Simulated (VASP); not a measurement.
# YHf7O16 (a cell with a defect) in VASP: relaxation of the atoms with PBE

Aim: the relaxation of the atoms of YHf7O16 (a cell with a defect) with PBE.

Program: VASP 6.6.1. These are calculated values, not measurements. Logs are shortened: lines on timing, memory, paths and dates and some standing lists are left out, and cuts for length are marked.

## (1) The cell of the first run

The cell holds a defect, 24 atoms: a = 7.117 Å, b = 7.117 Å, c = 7.117 Å, α = 60.00°, β = 60.00°, γ = 60.00°.

## (2) Relaxation of the atoms, PBE

Input file INCAR:

```
SYSTEM = YHf7O16
PREC = Accurate ; ENCUT = 520
EDIFF = 1E-7 ; ISMEAR = -1
SIGMA = 0.01 ; LREAL = Auto
LASPH = .TRUE. ; NELM = 100
ALGO = Normal ; ISIF = 2
LWAVE = .FALSE. ; LCHARG = .FALSE.
GGA = PE ; IBRION = 2
NSW = 60 ; EDIFFG = -0.03
NELECT = 178.0
```

Input file KPOINTS:

```
regular mesh
0
G
  3 3 3
  0 0 0
```

Input file POSCAR:

```
YHf7O16
1.0
    0.0000000000      5.0321592200      5.0321592200
    5.0321592200      0.0000000000      5.0321592200
    5.0321592200      5.0321592200      0.0000000000
Y Hf O
1 7 16
Direct
    0.0000000000      0.0000000000      0.0000000000
    0.0000000000      0.0000000000      0.5000000000
    0.0000000000      0.5000000000      0.0000000000
    0.0000000000      0.5000000000      0.5000000000
    0.5000000000      0.0000000000      0.0000000000
    0.5000000000      0.0000000000      0.5000000000
    0.5000000000      0.5000000000      0.0000000000
    0.5000000000      0.5000000000      0.5000000000
    0.3750000000      0.3750000000      0.3750000000
    0.3750000000      0.3750000000      0.8750000000
    0.3750000000      0.8750000000      0.3750000000
    0.3750000000      0.8750000000      0.8750000000
    0.8750000000      0.3750000000      0.3750000000
    0.8750000000      0.3750000000      0.8750000000
    0.8750000000      0.8750000000      0.3750000000
    0.8750000000      0.8750000000      0.8750000000
    0.1250000000      0.1250000000      0.1250000000
    0.1250000000      0.1250000000      0.6250000000
    0.1250000000      0.6250000000      0.1250000000
    0.1250000000      0.6250000000      0.6250000000
    0.6250000000      0.1250000000      0.1250000000
    0.6250000000      0.1250000000      0.6250000000
    0.6250000000      0.6250000000      0.1250000000
    0.6250000000      0.6250000000      0.6250000000
```

Potentials or basis: VASP PAW PBE potentials, release 64 (Y_sv, Hf_pv, O).

Run with:

```console
$ cat potpaw_PBE.64/Y_sv/POTCAR potpaw_PBE.64/Hf_pv/POTCAR potpaw_PBE.64/O/POTCAR > POTCAR
$ mpirun -np 1 vasp_std > vasp.out
```

OUTCAR:

```text
SYSTEM = YHf7O16
   PREC = Accurate
   ENCUT = 520
   EDIFF = 1E-7
   ISMEAR = -1
   LREAL = Auto
   LASPH = .TRUE.
   NELM = 100
   ISIF = 2
   GGA = PE
   IBRION = 2
   NSW = 60
   EDIFFG = -0.03
   NELECT = 178.0

 ion  position               nearest neighbor table
   1  0.000  0.000  0.000-  12 2.18  14 2.18  15 2.18  16 2.18  17 2.18  18 2.18  19 2.18  21 2.18
                             5 3.56   2 3.56   3 3.56   2 3.56   4 3.56   6 3.56   3 3.56   4 3.56
   2  0.000  0.000  0.500-  11 2.18  13 2.18  15 2.18  16 2.18  17 2.18  18 2.18  20 2.18  22 2.18
                             6 3.56   1 3.56   4 3.56   1 3.56   3 3.56   5 3.56   3 3.56   4 3.56
   3  0.000  0.500  0.000-  10 2.18  13 2.18  14 2.18  16 2.18  17 2.18  19 2.18  20 2.18  23 2.18
                             7 3.56   1 3.56   4 3.56   2 3.56   4 3.56   8 3.56   1 3.56   2 3.56
   4  0.000  0.500  0.500-   9 2.18  13 2.18  14 2.18  15 2.18  18 2.18  19 2.18  20 2.18  24 2.18
                             8 3.56   2 3.56   3 3.56   1 3.56   3 3.56   7 3.56   1 3.56   2 3.56
   5  0.500  0.000  0.000-  10 2.18  11 2.18  12 2.18  16 2.18  17 2.18  21 2.18  22 2.18  23 2.18
                             7 3.56   1 3.56   6 3.56   2 3.56   6 3.56   8 3.56   3 3.56   7 3.56
   6  0.500  0.000  0.500-   9 2.18  11 2.18  12 2.18  15 2.18  18 2.18  21 2.18  22 2.18  24 2.18
                             8 3.56   2 3.56   5 3.56   1 3.56   5 3.56   7 3.56   4 3.56   7 3.56
   7  0.500  0.500  0.000-   9 2.18  10 2.18  12 2.18  14 2.18  19 2.18  21 2.18  23 2.18  24 2.18
                             8 3.56   3 3.56   5 3.56   4 3.56   6 3.56   8 3.56   1 3.56   5 3.56
   8  0.500  0.500  0.500-   9 2.18  10 2.18  11 2.18  13 2.18  20 2.18  22 2.18  23 2.18  24 2.18
                             7 3.56   4 3.56   6 3.56   3 3.56   5 3.56   7 3.56   2 3.56   5 3.56
   9  0.375  0.375  0.375-   4 2.18   6 2.18   7 2.18   8 2.18
  10  0.375  0.375  0.875-   3 2.18   5 2.18   7 2.18   8 2.18
  11  0.375  0.875  0.375-   2 2.18   5 2.18   6 2.18   8 2.18
  12  0.375  0.875  0.875-   1 2.18   5 2.18   6 2.18   7 2.18
  13  0.875  0.375  0.375-   2 2.18   3 2.18   4 2.18   8 2.18
  14  0.875  0.375  0.875-   1 2.18   3 2.18   4 2.18   7 2.18
[... 8 lines left out ...]
  23  0.625  0.625  0.125-   3 2.18   5 2.18   7 2.18   8 2.18
  24  0.625  0.625  0.625-   4 2.18   6 2.18   7 2.18   8 2.18

  LATTYP: Found a face centered cubic cell.
 ALAT       =    10.0643184400

  Lattice vectors:

 A1 = (   0.0000000000,   5.0321592200,   5.0321592200)
 A2 = (   5.0321592200,   0.0000000000,   5.0321592200)
 A3 = (   5.0321592200,   5.0321592200,   0.0000000000)

Analysis of symmetry for initial positions (statically):
=====================================================================
 Subroutine PRICEL returns:
 Original cell was already a primitive cell.

 Routine SETGRP: Setting up the symmetry group for a
 face centered cubic supercell.

 Subroutine GETGRP returns: Found 48 space group operations
[... 156 lines left out ...]
   EFERMI_NEDOS =   21; number of points for ismear=-14 and -15
   IALGO  =     38    algorithm
   IMIX   =      4    mixing-type and parameters
     AMIX     =   0.40;   BMIX     =  1.00
     AMIX_MAG =   1.60;   BMIX_MAG =  1.00
  volume/ion in A,a.u.               =      10.62        71.66
  Fermi-wavevector in a.u.,A,eV,Ry     =   1.452503  2.744833 28.705107  2.109766
  Thomas-Fermi vector in A             =   2.569878
   LORBIT       =      0    0 simple, 1 ext, 2 COOP (PROOUT), +10 PAW based schemes
   GGA     = PE    functional components
   LHFCALC =     F    Hartree Fock is set to
   AEXX    =    0.0000 exact exchange contribution
   IVDW    =     0    specifies the selected vdW correction
   LEPSILON=     F    determine dielectric tensor
   LRPA    =     F    only Hartree local field effects (RPA)
 conjugate gradient relaxation of ions
 non-spin polarized calculation
  energy-cutoff  :      520.00
  volume of cell :      254.85
 maximum number of plane-waves:      6883
 NGX is ok and might be reduce to    54
   NGX = 27   NGY = 27   NGZ = 27

--------------------------------------- Ionic step        1  -------------------------------------------

 number of electron     177.9999950 magnetization

 Free energy of the ion-electron system (eV)
  ---------------------------------------------------
  ext. energy  EPLUGINS =         0.00000000
  ---------------------------------------------------
  free energy    TOTEN  =      -230.98635965 eV

  energy without entropy =     -230.98635965  energy(sigma->0) =     -230.98635965

------------------------ aborting loop because EDIFF is reached ----------------------------------------

  FORCE on cell =-STRESS in cart. coord.  units (eV):
  Direction    XX          YY          ZZ          XY          YZ          ZX
  --------------------------------------------------------------------------------------
  -------------------------------------------------------------------------------------
  Total       27.6849345     27.6849345     27.6849345     -0.0000000      0.0000000     -0.0000000
  in kB      174.0447650    174.0447650    174.0447650     -0.0000000      0.0000000     -0.0000000
  external PRESSURE =     174.0447650 kB  Pullay stress =       0.0000000 kB
[... 219 lines left out ...]
--------------------------------------- Ionic step        5  -------------------------------------------

 number of electron     178.0000000 magnetization

 Free energy of the ion-electron system (eV)
  ---------------------------------------------------
  ext. energy  EPLUGINS =         0.00000000
  ---------------------------------------------------
  free energy    TOTEN  =      -231.75492802 eV

  energy without entropy =     -231.75492802  energy(sigma->0) =     -231.75492802

 E-fermi :   4.8872     XC(G=0): -11.9821

 val. band max:        4.5412360752   @ k =   0.0000   0.0000   0.0000
 cond. band min:       8.2336424116   @ k =   0.0000   0.0000   0.0000
 fundamental gap:      3.6924063364
 Fermi energy:         4.8871931732

 k-point     1 :       0.0000    0.0000    0.0000
  band No.  band energies     occupation
      1     -35.3666      2.00000
      2     -25.6293      2.00000
      3     -25.6093      2.00000
      4     -25.6093      2.00000
      5     -25.6093      2.00000
      6     -25.5530      2.00000
[... 405 lines left out ...]
    100       9.5501      0.00000
    101       9.5830      0.00000
 [bands above 101 left out]

------------------------ aborting loop because EDIFF is reached ----------------------------------------

  FORCE on cell =-STRESS in cart. coord.  units (eV):
  Direction    XX          YY          ZZ          XY          YZ          ZX
  --------------------------------------------------------------------------------------
  -------------------------------------------------------------------------------------
  Total       28.2357949     28.2357949     28.2357949      0.0000000      0.0000000      0.0000000
  in kB      177.5078170    177.5078170    177.5078170      0.0000000      0.0000000      0.0000000
  external PRESSURE =     177.5078170 kB  Pullay stress =       0.0000000 kB
[... 39 lines left out ...]
  FREE ENERGIE OF THE ION-ELECTRON SYSTEM (eV)
  ---------------------------------------------------
  free  energy   TOTEN  =      -231.7549280202 eV

  energy  without entropy=     -231.7549280202  energy(sigma->0) =     -231.75492802

 reached required accuracy - stopping structural energy minimisation
```

OSZICAR:

```text
N       E                     dE             d eps       ncg     rms          rms(c)
DAV:   1     0.124639505132E+04    0.12464E+04   -0.10212E+05   848   0.171E+03
DAV:   2    -0.185335876338E+03   -0.14317E+04   -0.13849E+04  1048   0.440E+02
DAV:   3    -0.275647106451E+03   -0.90311E+02   -0.89782E+02   984   0.100E+02
DAV:   4    -0.278011789642E+03   -0.23647E+01   -0.23600E+01  1208   0.149E+01
[... 55 lines left out ...]
DAV:   4    -0.231754921934E+03    0.65621E-04   -0.35909E-04  1112   0.833E-02    0.311E-02
DAV:   5    -0.231754929798E+03   -0.78647E-05   -0.11613E-04   960   0.348E-02    0.332E-02
DAV:   6    -0.231754928297E+03    0.15012E-05   -0.49620E-06  1064   0.980E-03    0.146E-02
DAV:   7    -0.231754928020E+03    0.27712E-06   -0.31090E-06   936   0.733E-03    0.199E-03
DAV:   8    -0.231754928020E+03   -0.36380E-10   -0.45988E-07   856   0.307E-03
   5 F= -.23175493E+03 E0= -.23175493E+03  d E =-.171470E-01
```

Run time: 31 min. Hardware: 1 thread of Oxide Virtual Turin-like, shared host; peak memory 0.46 GiB.

What came out:

* Free energy: -231.7549 eV
* Energy gained by relaxing: 32.0 meV/atom
* Ionic steps: 5
* Largest force after relaxing: 0.004 eV/Å

Forces on the atoms (eV/Å):
```
Y    0.000  0.000  0.000
Hf   0.000  0.000  0.000
Hf   0.000  0.000  0.000
Hf   0.000  0.000  0.000
Hf   0.000  0.000  0.000
Hf   0.000  0.000  0.000
Hf   0.000  0.000  0.000
Hf   0.000  0.000  0.000
O    0.000  0.000  0.000
O    0.000  0.000  0.000
O    0.000  0.000  0.000
O   -0.002  0.002  0.002
O    0.000  0.000  0.000
O    0.002 -0.002  0.002
O    0.002  0.002 -0.002
O   -0.002 -0.002 -0.002
O    0.002  0.002  0.002
O   -0.002 -0.002  0.002
O   -0.002  0.002 -0.002
O    0.000  0.000  0.000
O    0.002 -0.002 -0.002
O    0.000  0.000  0.000
O    0.000  0.000  0.000
O    0.000  0.000  0.000
```

The path:
| step | energy change (eV) | largest force (eV/Å) | pressure (GPa) |
| --- | --- | --- | --- |
| 1 | 0.0000 | 2.1284 | 17.40 |
| 2 | -0.7359 | 0.3467 | 17.88 |
| 3 | -0.7514 | 0.3440 | 17.71 |
| 4 | -0.7667 | 0.1125 | 17.77 |
| 5 | -0.7686 | 0.0038 | 17.75 |

Final structure:
```cif
data_structure
_symmetry_space_group_name_H-M 'P 1'
_symmetry_Int_Tables_number 1
_cell_length_a 7.1165
_cell_length_b 7.1165
_cell_length_c 7.1165
_cell_angle_alpha 60.000
_cell_angle_beta 60.000
_cell_angle_gamma 60.000
_cell_volume 254.85
loop_
_atom_site_label
_atom_site_type_symbol
_atom_site_fract_x
_atom_site_fract_y
_atom_site_fract_z
_atom_site_occupancy
Y1 Y 0.00000 0.00000 0.00000 1
Hf1 Hf 0.00000 0.00000 0.50000 1
Hf2 Hf 0.00000 0.50000 0.00000 1
Hf3 Hf 0.00000 0.50000 0.50000 1
Hf4 Hf 0.50000 0.00000 0.00000 1
Hf5 Hf 0.50000 0.00000 0.50000 1
Hf6 Hf 0.50000 0.50000 0.00000 1
Hf7 Hf 0.50000 0.50000 0.50000 1
O1 O 0.37660 0.37660 0.37660 1
O2 O 0.37660 0.37660 0.87020 1
O3 O 0.37660 0.87020 0.37660 1
O4 O 0.39032 0.86989 0.86989 1
O5 O 0.87020 0.37660 0.37660 1
O6 O 0.86989 0.39032 0.86989 1
O7 O 0.86989 0.86989 0.39032 1
O8 O 0.86989 0.86989 0.86989 1
O9 O 0.13011 0.13011 0.13011 1
O10 O 0.13011 0.13011 0.60968 1
O11 O 0.13011 0.60968 0.13011 1
O12 O 0.12980 0.62340 0.62340 1
O13 O 0.60968 0.13011 0.13011 1
O14 O 0.62340 0.12980 0.62340 1
O15 O 0.62340 0.62340 0.12980 1
O16 O 0.62340 0.62340 0.62340 1
```

Caveat: the cell carries a net charge on a neutralising background, which shifts energy and pressure; the cell is charged against a uniform background, so pressure and absolute levels hang on convention; spin-orbit coupling is left out, which moves the levels of the heavy elements.
